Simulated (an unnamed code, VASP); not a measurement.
**NaHg2 in VASP and in the unnamed code**

File INCAR:

```
PREC     = Accurate       # precision mode
ENCUT    = 520            # plane-wave cutoff, eV
EDIFF    = 1E-7           # SCF threshold, eV
ISMEAR   = -1             # smearing method
SIGMA    = 0.1            # smearing width, eV
LREAL    = F              # projectors in reciprocal space
LASPH    = T              # aspherical terms in the spheres
NELM     = 100            # most SCF steps
ALGO     = Normal         # electronic algorithm
ISIF     = 2              # what is computed and relaxed
LWAVE    = F              # write WAVECAR
LCHARG   = F              # write CHGCAR
NBANDS   = 22             # bands
```

Contents of KPOINTS:

```
regular mesh
0
Gamma
  5 5 6
```

The input POSCAR:

```
NaHg2
1.0
    5.1169600000     -0.0200900000      0.0004200000
   -2.5758700000      4.3872100000      0.0582800000
    0.0002700000      0.0433800000      3.2513700000
Na Hg
1 2
Direct
    0.0033700000      0.9950500000      0.0701500000
    0.3371977549      0.6537952439      0.4515319125
    0.6251900000      0.3019400000      0.4845300000
```

Input for the unnamed code:

```yaml
crystal:
  lattice:
    - [5.11696, -0.02009, 0.00042]
    - [-2.57587, 4.38721, 0.05828]
    - [0.00027, 0.04338, 3.25137]
  atoms:
    - { symbol: Na, position: [0.00337, 0.99505, 0.07015] }
    - { symbol: Hg, position: [0.3371977548966442, 0.6537952438641306, 0.4515319124647585] }
    - { symbol: Hg, position: [0.62519, 0.30194, 0.48453] }
basis:
  ecutwfc: 540.0
  xc_grid: 2
kpoints:
  mp_grid:
    grid: [5, 5, 6]
hamiltonian:
  xc: lda
scf:
  convergence:
    dr2_threshold: 1.0e-09
  occupations:
    method: fermi_dirac
    width: 0.1
output:
  forces: true
  stress: true
```

Alike in both runs: task single point; functional LDA; k mesh 5 × 5 × 6; occupations fermi-dirac, width 0.1 eV; no spin polarisation.

|  | VASP | unnamed code |
| --- | --- | --- |
| version | VASP 6.6.1 | unnamed code |
| potentials or method | VASP PAW LDA potentials, release 64 (Na_pv, Hg) | plane waves, PAW |
| plane-wave cutoff (eV) | 520 | 540 |
| valence electrons in the cell | 31 | 49 |

VASP gave:

```
pressure (GPa)                                  : -2.3
largest component of the traceless stress (GPa) : 1.08
rms of the force components (eV/Å)              : 0.255
```

Problem. Estimate the unnamed code's values.

Solution. Pressure (GPa): -2.6; largest component of the traceless stress (GPa): 0.96; rms of the force components (eV/Å): 0.241.

Atom by atom the forces differ by 0.015 eV/Å (rms over components). The two sets of potentials don't hold the same shells in valence. The unnamed code warned: «stress_scf_threshold_loose».

The runs have no spin-orbit coupling, so splittings on Hg are missing.
